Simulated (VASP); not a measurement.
# Li (Im-3m) in VASP: further runs, part 2 of 2

VASP 6.6.1. The steps go on from the part before.

### Step 6. Single point, PBEsol (equal xy, yz and zx shear strains of -3 %)

INCAR reads:

```
SYSTEM = Li
ALGO     = Normal         ! electronic algorithm
EDIFF    = 1E-6           ! SCF threshold, eV
ENCUT    = 520            ! plane-wave cutoff, eV
GGA      = PS             ! functional
ISIF     = 2              ! what is computed and relaxed
ISMEAR   = -1             ! smearing method
LASPH    = .True.         ! aspherical terms in the spheres
LCHARG   = .False.        ! write CHGCAR
LREAL    = .False.        ! projectors in reciprocal space
LWAVE    = .False.        ! write WAVECAR
NBANDS   = 8              ! bands
NELM     = 80             ! most SCF steps
PREC     = Accurate       ! precision mode
SIGMA    = 0.08           ! smearing width, eV
```

KPOINTS reads:

```
k-points
0
Gamma
  15 15 15
  0 0 0
```

POSCAR reads:

```
Li
1.0
   -1.8025000000      1.7500000000      1.7500000000
    1.7500000000     -1.8025000000      1.7500000000
    1.7500000000      1.7500000000     -1.8025000000
Li
1
Direct
    0.0000000000      0.0000000000      0.0000000000
```

Potentials or basis: VASP PAW PBE potentials, release 64 (Li_sv).

Launch:

```sh
cat potpaw_PBE.64/Li_sv/POTCAR > POTCAR
mpirun -np 1 vasp_std > vasp.out
```

OUTCAR:

```text
SYSTEM = Li
   EDIFF = 1E-6
   ENCUT = 520
   GGA = PS
   ISIF = 2
   ISMEAR = -1
   LASPH = .True.
   LREAL = .False.
   NELM = 80
   PREC = Accurate

 ion  position               nearest neighbor table
   1  0.000  0.000  0.000-

  LATTYP: Found a trigonal (rhomboedric) cell.
 ALAT       =     3.0616998955
 COS(alpha) =    -0.3463033748

  Lattice vectors:

 A1 = (  -1.8025000000,   1.7500000000,   1.7500000000)
 A2 = (   1.7500000000,  -1.8025000000,   1.7500000000)
 A3 = (   1.7500000000,   1.7500000000,  -1.8025000000)

Analysis of symmetry for initial positions (statically):
=====================================================================
 Subroutine PRICEL returns:
 Original cell was already a primitive cell.

 Routine SETGRP: Setting up the symmetry group for a
 trigonal (rhombohedral) supercell.

 Subroutine GETGRP returns: Found 12 space group operations
 (whereof 12 operations were pure point group operations)
 out of a pool of 12 trial point group operations.

The static configuration has the point symmetry D_3d.

Analysis of symmetry for dynamics (positions and initial velocities):
=====================================================================
 Subroutine PRICEL returns:
 Original cell was already a primitive cell.

 Routine SETGRP: Setting up the symmetry group for a
 trigonal (rhombohedral) supercell.

 Subroutine GETGRP returns: Found 12 space group operations
 (whereof 12 operations were pure point group operations)
 out of a pool of 12 trial point group operations.

The dynamic configuration has the point symmetry D_3d.

 Subroutine INISYM returns: Found 12 space group operations
 (whereof 12 operations are pure point group operations),
 and found     1 'primitive' translations

----------------------------------------------------------------------------------------

                                     Primitive cell

  volume of cell :      21.4229

  direct lattice vectors                    reciprocal lattice vectors
    -1.802500000  1.750000000  1.750000000     0.008705935  0.290197842  0.290197842
     1.750000000 -1.802500000  1.750000000     0.290197842  0.008705935  0.290197842
     1.750000000  1.750000000 -1.802500000     0.290197842  0.290197842  0.008705935

  length of vectors
     3.061699895  3.061699895  3.061699895     0.410494054  0.410494054  0.410494054

  position of ions in fractional coordinates (direct lattice)
     0.000000000  0.000000000  0.000000000

  ion indices of the primitive-cell ions
   primitive index   ion index
                 1           1

----------------------------------------------------------------------------------------

 KPOINTS: k-points

Automatic generation of k-mesh.
 Grid dimensions read from file:
 generate k-points for:   15   15   15

 Generating k-lattice:

  Cartesian coordinates                     Fractional coordinates (reciprocal lattice)
     0.000580396  0.019346523  0.019346523     0.066666667  0.000000000  0.000000000
     0.019346523  0.000580396  0.019346523     0.000000000  0.066666667  0.000000000
     0.019346523  0.019346523  0.000580396     0.000000000  0.000000000  0.066666667

  Length of vectors
     0.027366270  0.027366270  0.027366270

  Shift w.r.t. Gamma in fractional coordinates (k-lattice)
     0.000000000  0.000000000  0.000000000

 Subroutine IBZKPT returns following result:
 ===========================================

 Found    344 irreducible k-points:

 Following reciprocal coordinates:
            Coordinates               Weight
  0.000000  0.000000  0.000000      1.000000
  0.066667  0.000000  0.000000      6.000000
  0.133333  0.000000  0.000000      6.000000
  0.200000  0.000000  0.000000      6.000000
  0.266667  0.000000  0.000000      6.000000
  0.333333  0.000000  0.000000      6.000000
[... 16 lines left out ...]
  0.133333  0.133333  0.000000      6.000000
  0.200000  0.133333  0.000000     12.000000
 [... further k-points ...]
   k-points           NKPTS =    344   k-points in BZ     NKDIM =    344   number of bands    NBANDS=      8
   number of dos      NEDOS =    301   number of ions     NIONS =      1
   total plane-waves  NPLWV =  13824
   dimension x,y,z NGX =    24 NGY =   24 NGZ =   24
   dimension x,y,z NGXF=    48 NGYF=   48 NGZF=   48
   ions per type =               1
   NGX,Y,Z   is equivalent  to a cutoff of  13.03, 13.03, 13.03 a.u.
   NGXF,Y,Z  is equivalent  to a cutoff of  26.06, 26.06, 26.06 a.u.
 SYSTEM =  Li
   PREC   = accura    normal or accurate (medium, high low for compatibility)
   ISTART =      0    job   : 0-new  1-cont  2-samecut
   ICHARG =      2    charge: 1-file 2-atom 10-const
   ISPIN  =      1    spin polarized calculation?
   LNONCOLLINEAR =      F non collinear calculations
   LSORBIT =      F    spin-orbit coupling
   LASPH  =      T    aspherical Exc in radial PAW
   ENCUT  =  520.0 eV  38.22 Ry    6.18 a.u.   5.69  5.69  5.69*2*pi/ulx,y,z
   NELM   =     80;   NELMIN=  2; NELMDL= -5     # of ELM steps
   EDIFF  = 0.1E-05   stopping-criterion for ELM
   LREAL  =      F    real-space projection
   EDIFFG = 0.1E-04   stopping-criterion for IOM
   NSW    =      0    number of steps for IOM
   IBRION =     -1    ionic relax: 0-MD 1-quasi-New 2-CG
   NFREE  =      0    steps in history (QN), initial steepest desc. (CG)
   ISIF   =      2    stress and relaxation
   ISYM   =      2    0-nonsym 1-usesym 2-fastsym
   POTIM  = 0.5000    time-step for ionic-motion
   TEBEG  =    0.0;   TEEND  =   0.0 temperature during run
   PSTRESS=    0.0 pullay stress
   NELECT =       3.0000    total number of electrons
   NUPDOWN=      -1.0000    fix difference up-down
   EMIN   =  10.00;   EMAX   =-10.00  energy-range for DOS
   EFERMI =   0.00;   METHOD = LEGACY
   ISMEAR =    -1;   SIGMA  =   0.08  broadening in eV -4-tet -1-fermi 0-gaus
   EFERMI_NEDOS =   21; number of points for ismear=-14 and -15
   IALGO  =     38    algorithm
   IMIX   =      4    mixing-type and parameters
     AMIX     =   0.40;   BMIX     =  1.00
     AMIX_MAG =   1.60;   BMIX_MAG =  1.00
  volume/ion in A,a.u.               =      21.42       144.57
  Fermi-wavevector in a.u.,A,eV,Ry     =   0.850138  1.606527  9.833394  0.722734
  Thomas-Fermi vector in A             =   1.966068
   LORBIT       =      0    0 simple, 1 ext, 2 COOP (PROOUT), +10 PAW based schemes
   GGA     = PS    functional components
   LHFCALC =     F    Hartree Fock is set to
   AEXX    =    0.0000 exact exchange contribution
   IVDW    =     0    specifies the selected vdW correction
   LEPSILON=     F    determine dielectric tensor
   LRPA    =     F    only Hartree local field effects (RPA)
 non-spin polarized calculation
  energy-cutoff  :      520.00
  volume of cell :       21.42
 maximum number of plane-waves:       597
   NGX = 11   NGY = 11   NGZ = 11

 number of electron       2.9999998 magnetization

 Free energy of the ion-electron system (eV)
  ---------------------------------------------------
  ext. energy  EPLUGINS =         0.00000000
  ---------------------------------------------------
  free energy    TOTEN  =        -1.96585010 eV

  energy without entropy =       -1.95471338  energy(sigma->0) =       -1.96028174

 E-fermi :   0.5003     XC(G=0):  -6.8841

 val. band max:        0.4988339500   @ k =  -0.2667  -0.2667   0.0667
 cond. band min:       0.5234892297   @ k =  -0.4000   0.3333   0.2667
 fundamental gap:      0.0246552797
 Fermi energy:         0.5002570156

 k-point     1 :       0.0000    0.0000    0.0000
  band No.  band energies     occupation
      1     -45.5355      2.00000
      2      -3.0044      2.00000
      3      14.2369      0.00000
      4      14.2369      0.00000
      5      15.0734      0.00000
      6      18.8328      0.00000
      7      18.8328      0.00000
      8      18.9935      0.00000

 k-point     2 :       0.0667    0.0000    0.0000
  band No.  band energies     occupation
      1     -45.5348      2.00000
      2      -2.9195      2.00000
      3      13.9008      0.00000
      4      14.1219      0.00000
      5      14.4690      0.00000
      6      17.9770      0.00000
      7      18.2763      0.00000
      8      19.1621      0.00000
[... 221 lines left out ...]
 k-point    23 :       0.1333    0.1333    0.0000
  band No.  band energies     occupation
      1     -45.5270      2.00000
      2      -1.9638      2.00000
      3      10.5635      0.00000
      4      11.0089      0.00000
      5      12.6496      0.00000
      6      16.1205      0.00000
      7      16.6338      0.00000
      8      18.8288      0.00000

 k-point    24 :       0.2000    0.1333    0.0000
  band No.  band energies     occupation
      1     -45.5234      2.00000
      2      -1.3603      2.00000
      3       8.6643      0.00000
      4      10.0981      0.00000
      5      11.9765      0.00000
      6      16.1752      0.00000
      7      16.5944      0.00000
      8      19.3682      0.00000

 [... further k-points ...]
[... 5 lines left out ...]
  --------------------------------------------------------------------------------------
  -------------------------------------------------------------------------------------
  Total       -0.1027581     -0.1027581     -0.1027581      0.0471687      0.0471687      0.0471687
  in kB       -7.6850847     -7.6850847     -7.6850847      3.5276601      3.5276601      3.5276601
  external PRESSURE =      -7.6850847 kB  Pullay stress =       0.0000000 kB

 VOLUME and BASIS-vectors are now :
 -----------------------------------------------------------------------------
  energy-cutoff  :      520.00
  volume of cell :       21.42
      direct lattice vectors                 reciprocal lattice vectors
    -1.802500000  1.750000000  1.750000000     0.008705935  0.290197842  0.290197842
     1.750000000 -1.802500000  1.750000000     0.290197842  0.008705935  0.290197842
     1.750000000  1.750000000 -1.802500000     0.290197842  0.290197842  0.008705935

 POSITION                                       TOTAL-FORCE (eV/Angst)
 -----------------------------------------------------------------------------------
      0.00000      0.00000      0.00000        -0.000000     -0.000000      0.000000
 -----------------------------------------------------------------------------------
    total drift:                               -0.000000      0.000000      0.000000

  FREE ENERGIE OF THE ION-ELECTRON SYSTEM (eV)
  ---------------------------------------------------
  free  energy   TOTEN  =        -1.9658500990 eV

  energy  without entropy=       -1.9547133793  energy(sigma->0) =       -1.96028174
```

Wall time 19 s (1 thread of AMD EPYC 9R45 (Zen 5), shared host); peak memory 0.13 GiB.

What came out:

```
Free energy            : -1.9659 eV
Band gap on the k mesh : none (metal or under the smearing width)
```

Caveat: the cutoff is under 1.25 times the usual one of these potentials, so pressure, stress and relaxed cells hold a basis-set (Pulay) error; the PAW data sets were made with another functional, which shifts forces and pressure a little.

### Step 7. Overview

```tsv
cell	gap on the mesh (eV)
volume scaled by 0.96	none
volume scaled by 0.99	none
volume scaled by 1.02	none
volume scaled by 1.06	none
equal xy, yz and zx shear strains of -3 %	none
```

Alike in all rows: task single point; level PBEsol; potentials or basis VASP PAW PBE potentials, release 64 (Li_sv); no spin polarisation; k mesh 15 × 15 × 15; cutoff (eV) 520; smearing fermi-dirac 0.08 eV.

Caveats: the cutoff is under 1.25 times the usual one of these potentials, so pressure, stress and relaxed cells hold a basis-set (Pulay) error; the PAW data sets were made with another functional, which shifts forces and pressure a little.

Total energies depend on the potentials used, so only differences within one code and one set of settings carry meaning.
